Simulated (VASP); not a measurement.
# MnGa4 (Im-3m) in VASP: single point with PBEsol

Aim: the single point of MnGa4 with PBEsol.

Everything below comes from runs of VASP 6.6.1. Logs are shortened: lines on timing, memory, paths and dates and some standing lists are left out, and cuts for length are marked.

## Step 1: The cell of the first run

Symmetry: Im-3m, No. 229, cubic system. Conventional cell: a = 5.544 Å, b = 5.544 Å, c = 5.544 Å, α = 90.00°, β = 90.00°, γ = 90.00°. Mn (site symmetry m-3m) has 8 Ga at 2.40 Å within 3.2 Å. Within 3.2 Å of Ga (site symmetry -3m) lie 2 Mn at 2.40 Å and 6 Ga at 2.77 Å.

## Step 2: Single point, PBEsol, collinear spin, ferromagnetic start

The input, INCAR:

```
SYSTEM = MnGa4
ALGO     = Normal         ! electronic algorithm
EDIFF    = 1E-6           ! SCF threshold, eV
ENCUT    = 500            ! plane-wave cutoff, eV
GGA      = PS             ! functional
GGA_COMPAT= .False.      
ISIF     = 2              ! what is computed and relaxed
ISMEAR   = 0              ! smearing method
ISPIN    = 2              ! spin polarisation
LASPH    = .True.         ! aspherical terms in the spheres
LCHARG   = .False.        ! write CHGCAR
LMAXMIX  = 4              ! l up to which the mixer works
LORBIT   = 11             ! projections on sites
LREAL    = .False.        ! projectors in reciprocal space
LWAVE    = .False.        ! write WAVECAR
MAGMOM   = 4 0 0 0 0      ! initial moments
NBANDS   = 44             ! bands
NELM     = 200            ! most SCF steps
PREC     = Accurate       ! precision mode
SIGMA    = 0.1            ! smearing width, eV
```

The input, KPOINTS:

```
k-points
0
Gamma
  6 6 6
  0 0 0
```

The input, POSCAR:

```
MnGa4
1.0
   -2.7718643900      2.7718643900      2.7718643900
    2.7718643900     -2.7718643900      2.7718643900
    2.7718643900      2.7718643900     -2.7718643900
Mn Ga
1 4
Direct
    0.0000000000      0.0000000000      0.0000000000
    0.0000000000      0.0000000000      0.5000000000
    0.0000000000      0.5000000000      0.0000000000
    0.5000000000      0.0000000000      0.0000000000
    0.5000000000      0.5000000000      0.5000000000
```

Potentials or basis: VASP PAW PBE potentials, release 64 (Mn_pv, Ga_d).

Command:

```sh
$ cat potpaw_PBE.64/Mn_pv/POTCAR potpaw_PBE.64/Ga_d/POTCAR > POTCAR
$ mpirun -np 1 vasp_std > vasp.out
```

OUTCAR:

```text
SYSTEM = MnGa4
   EDIFF = 1E-6
   ENCUT = 500
   GGA = PS
   ISIF = 2
   ISMEAR = 0
   ISPIN = 2
   LASPH = .True.
   LORBIT = 11
   LREAL = .False.
   NELM = 200
   PREC = Accurate

 ion  position               nearest neighbor table
   1  0.000  0.000  0.000-   2 2.40   3 2.40   4 2.40   5 2.40   2 2.40   3 2.40   4 2.40   5 2.40

   2  0.000  0.000  0.500-   1 2.40   1 2.40   4 2.77   5 2.77   3 2.77   3 2.77   4 2.77   5 2.77

   3  0.000  0.500  0.000-   1 2.40   1 2.40   4 2.77   5 2.77   2 2.77   2 2.77   5 2.77   4 2.77

   4  0.500  0.000  0.000-   1 2.40   1 2.40   3 2.77   5 2.77   5 2.77   2 2.77   2 2.77   3 2.77

   5  0.500  0.500  0.500-   1 2.40   1 2.40   3 2.77   4 2.77   4 2.77   3 2.77   2 2.77   2 2.77

  LATTYP: Found a body centered cubic cell.
 ALAT       =     5.5437287800

  Lattice vectors:

 A1 = (  -2.7718643900,   2.7718643900,   2.7718643900)
 A2 = (   2.7718643900,  -2.7718643900,   2.7718643900)
 A3 = (   2.7718643900,   2.7718643900,  -2.7718643900)

Analysis of symmetry for initial positions (statically):
=====================================================================
 Subroutine PRICEL returns:
 Original cell was already a primitive cell.

 Routine SETGRP: Setting up the symmetry group for a
 body centered cubic supercell.

 Subroutine GETGRP returns: Found 48 space group operations
 (whereof 48 operations were pure point group operations)
 out of a pool of 48 trial point group operations.

The static configuration has the point symmetry O_h .

Analysis of symmetry for dynamics (positions and initial velocities):
=====================================================================
 Subroutine PRICEL returns:
 Original cell was already a primitive cell.

 Routine SETGRP: Setting up the symmetry group for a
 body centered cubic supercell.

 Subroutine GETGRP returns: Found 48 space group operations
 (whereof 48 operations were pure point group operations)
 out of a pool of 48 trial point group operations.

The dynamic configuration has the point symmetry O_h .

Analysis of structural, dynamic, and magnetic symmetry:
=====================================================================
 Subroutine PRICEL returns:
 Original cell was already a primitive cell.

 Routine SETGRP: Setting up the symmetry group for a
 body centered cubic supercell.

 Subroutine GETGRP returns: Found 48 space group operations
 (whereof 48 operations were pure point group operations)
 out of a pool of 48 trial point group operations.

The overall configuration has the point symmetry O_h .

 Subroutine INISYM returns: Found 48 space group operations
 (whereof 48 operations are pure point group operations),
 and found     1 'primitive' translations

----------------------------------------------------------------------------------------

                                     Primitive cell

  volume of cell :      85.1875

  direct lattice vectors                    reciprocal lattice vectors
    -2.771864390  2.771864390  2.771864390     0.000000000  0.180384005  0.180384005
     2.771864390 -2.771864390  2.771864390     0.180384005  0.000000000  0.180384005
     2.771864390  2.771864390 -2.771864390     0.180384005  0.180384005  0.000000000

  length of vectors
     4.801009955  4.801009955  4.801009955     0.255101506  0.255101506  0.255101506

  position of ions in fractional coordinates (direct lattice)
     0.000000000  0.000000000  0.000000000
     0.000000000  0.000000000  0.500000000
     0.000000000  0.500000000  0.000000000
     0.500000000  0.000000000  0.000000000
     0.500000000  0.500000000  0.500000000

  ion indices of the primitive-cell ions
   primitive index   ion index
                 1           1
                 2           2
                 3           3
                 4           4
                 5           5

----------------------------------------------------------------------------------------

 KPOINTS: k-points

Automatic generation of k-mesh.
 Grid dimensions read from file:
 generate k-points for:    6    6    6

 Generating k-lattice:

  Cartesian coordinates                     Fractional coordinates (reciprocal lattice)
     0.000000000  0.030064001  0.030064001     0.166666667  0.000000000  0.000000000
     0.030064001  0.000000000  0.030064001     0.000000000  0.166666667  0.000000000
     0.030064001  0.030064001  0.000000000     0.000000000  0.000000000  0.166666667

  Length of vectors
     0.042516918  0.042516918  0.042516918

  Shift w.r.t. Gamma in fractional coordinates (k-lattice)
     0.000000000  0.000000000  0.000000000

 Subroutine IBZKPT returns following result:
 ===========================================

 Found     16 irreducible k-points:

 Following reciprocal coordinates:
            Coordinates               Weight
  0.000000  0.000000  0.000000      1.000000
  0.166667  0.000000  0.000000     12.000000
  0.333333  0.000000  0.000000     12.000000
  0.500000  0.000000  0.000000      6.000000
  0.166667  0.166667  0.000000     24.000000
  0.333333  0.166667  0.000000     48.000000
[... 8 lines left out ...]
  0.500000  0.500000  0.333333     12.000000
  0.500000  0.500000  0.500000      1.000000
   k-points           NKPTS =     16   k-points in BZ     NKDIM =     16   number of bands    NBANDS=     44
   number of dos      NEDOS =    301   number of ions     NIONS =      5
   total plane-waves  NPLWV =  46656
   dimension x,y,z NGX =    36 NGY =   36 NGZ =   36
   dimension x,y,z NGXF=    72 NGYF=   72 NGZF=   72
   ions per type =               1   4
   NGX,Y,Z   is equivalent  to a cutoff of  12.47, 12.47, 12.47 a.u.
   NGXF,Y,Z  is equivalent  to a cutoff of  24.93, 24.93, 24.93 a.u.
 SYSTEM =  MnGa4
   PREC   = accura    normal or accurate (medium, high low for compatibility)
   ISTART =      0    job   : 0-new  1-cont  2-samecut
   ICHARG =      2    charge: 1-file 2-atom 10-const
   ISPIN  =      2    spin polarized calculation?
   LNONCOLLINEAR =      F non collinear calculations
   LSORBIT =      F    spin-orbit coupling
   LASPH  =      T    aspherical Exc in radial PAW
   ENCUT  =  500.0 eV  36.75 Ry    6.06 a.u.   8.75  8.75  8.75*2*pi/ulx,y,z
   NELM   =    200;   NELMIN=  2; NELMDL= -5     # of ELM steps
   EDIFF  = 0.1E-05   stopping-criterion for ELM
   LREAL  =      F    real-space projection
   EDIFFG = 0.1E-04   stopping-criterion for IOM
   NSW    =      0    number of steps for IOM
   IBRION =     -1    ionic relax: 0-MD 1-quasi-New 2-CG
   NFREE  =      0    steps in history (QN), initial steepest desc. (CG)
   ISIF   =      2    stress and relaxation
   ISYM   =      2    0-nonsym 1-usesym 2-fastsym
   POTIM  = 0.5000    time-step for ionic-motion
   TEBEG  =    0.0;   TEEND  =   0.0 temperature during run
   PSTRESS=    0.0 pullay stress
   NELECT =      65.0000    total number of electrons
   NUPDOWN=      -1.0000    fix difference up-down
   EMIN   =  10.00;   EMAX   =-10.00  energy-range for DOS
   EFERMI =   0.00;   METHOD = LEGACY
   ISMEAR =     0;   SIGMA  =   0.10  broadening in eV -4-tet -1-fermi 0-gaus
   EFERMI_NEDOS =   21; number of points for ismear=-14 and -15
   IALGO  =     38    algorithm
   IMIX   =      4    mixing-type and parameters
     AMIX     =   0.40;   BMIX     =  1.00
     AMIX_MAG =   1.60;   BMIX_MAG =  1.00
  volume/ion in A,a.u.               =      17.04       114.97
  Fermi-wavevector in a.u.,A,eV,Ry     =   1.495962  2.826959 30.448520  2.237903
  Thomas-Fermi vector in A             =   2.608040
   LORBIT       =     11    0 simple, 1 ext, 2 COOP (PROOUT), +10 PAW based schemes
   GGA     = PS    functional components
   LHFCALC =     F    Hartree Fock is set to
   AEXX    =    0.0000 exact exchange contribution
   IVDW    =     0    specifies the selected vdW correction
   LEPSILON=     F    determine dielectric tensor
   LRPA    =     F    only Hartree local field effects (RPA)
 spin polarized calculation
 Gauss-broadening in eV      SIGMA  =   0.10
  energy-cutoff  :      500.00
  volume of cell :       85.19
 maximum number of plane-waves:      2214
   NGX = 17   NGY = 17   NGZ = 17

 number of electron      64.9999957 magnetization       0.4471507

 Free energy of the ion-electron system (eV)
  ---------------------------------------------------
  ext. energy  EPLUGINS =         0.00000000
  ---------------------------------------------------
  free energy    TOTEN  =       -24.07336988 eV

  energy without entropy =      -24.06573872  energy(sigma->0) =      -24.06955430

 E-fermi :   6.1615     XC(G=0): -11.4512

 val. band max:        6.1195251880   @ k =   0.1667   0.0000   0.0000
 cond. band min:       6.1763147730   @ k =  -0.1667   0.1667   0.1667
 fundamental gap:      0.0567895849
 Fermi energy:         6.1614806016

 spin component 1

 k-point     1 :       0.0000    0.0000    0.0000
  band No.  band energies     occupation
      1     -41.9778      1.00000
      2     -41.9778      1.00000
      3     -41.9778      1.00000
      4      -9.1388      1.00000
      5      -9.1388      1.00000
      6      -9.0470      1.00000
[... 741 lines left out ...]
     43      17.3416      0.00000
     44      17.3416      0.00000
 Fermi energy:         6.1614806016

 spin component 2

 k-point     1 :       0.0000    0.0000    0.0000
  band No.  band energies     occupation
      1     -41.3966      1.00000
      2     -41.3966      1.00000
      3     -41.3966      1.00000
      4      -9.1443      1.00000
      5      -9.1443      1.00000
      6      -9.0511      1.00000
[... 741 lines left out ...]
     43      17.3105      0.00000
     44      17.3105      0.00000

------------------------ aborting loop because EDIFF is reached ----------------------------------------

  FORCE on cell =-STRESS in cart. coord.  units (eV):
  Direction    XX          YY          ZZ          XY          YZ          ZX
  --------------------------------------------------------------------------------------
  -------------------------------------------------------------------------------------
  Total       -0.9726419     -0.9726419     -0.9726419     -0.0000000     -0.0000000     -0.0000000
  in kB      -18.2931138    -18.2931138    -18.2931138     -0.0000000     -0.0000000     -0.0000000
  external PRESSURE =     -18.2931138 kB  Pullay stress =       0.0000000 kB

 VOLUME and BASIS-vectors are now :
 -----------------------------------------------------------------------------
  energy-cutoff  :      500.00
  volume of cell :       85.19
      direct lattice vectors                 reciprocal lattice vectors
    -2.771864390  2.771864390  2.771864390     0.000000000  0.180384005  0.180384005
     2.771864390 -2.771864390  2.771864390     0.180384005  0.000000000  0.180384005
     2.771864390  2.771864390 -2.771864390     0.180384005  0.180384005  0.000000000

 POSITION                                       TOTAL-FORCE (eV/Angst)
 -----------------------------------------------------------------------------------
      0.00000      0.00000      0.00000        -0.000000     -0.000000     -0.000000
      1.38593      1.38593     -1.38593        -0.000000      0.000000      0.000000
      1.38593     -1.38593      1.38593        -0.000000     -0.000000      0.000000
     -1.38593      1.38593      1.38593        -0.000000     -0.000000     -0.000000
      1.38593      1.38593      1.38593         0.000000      0.000000     -0.000000
 -----------------------------------------------------------------------------------
    total drift:                               -0.000000     -0.000000      0.000000

  FREE ENERGIE OF THE ION-ELECTRON SYSTEM (eV)
  ---------------------------------------------------
  free  energy   TOTEN  =       -24.0733698832 eV

  energy  without entropy=      -24.0657387170  energy(sigma->0) =      -24.06955430

 total charge

# of ion       s       p       d       tot
------------------------------------------
    1        0.337   6.362   5.328  12.027
    2        0.951   0.760   9.973  11.684
    3        0.951   0.760   9.973  11.684
    4        0.951   0.760   9.973  11.684
    5        0.951   0.760   9.973  11.684
--------------------------------------------------
tot          4.140   9.401  45.221  58.762

 magnetization (x)

# of ion       s       p       d       tot
------------------------------------------
    1        0.001   0.000   0.549   0.550
    2       -0.007  -0.013  -0.001  -0.021
    3       -0.007  -0.013  -0.001  -0.021
    4       -0.007  -0.013  -0.001  -0.021
    5       -0.007  -0.013  -0.001  -0.021
--------------------------------------------------
tot         -0.025  -0.054   0.543   0.464
```

Wall time 3.7 min (1 thread of Intel Xeon 8259CL, shared host); peak memory 0.28 GiB.

Results:

- Free energy: -24.0734 eV
- Pressure: -1.8 GPa
- Net moment: 0.45 μB per cell
- Site moments: Mn +0.55; Ga -0.02 μB
- Valence electrons inside the program's atomic spheres: Mn 12.03; Ga 11.68

Caveat: the PAW data sets were made with another functional, which shifts forces and pressure a little.
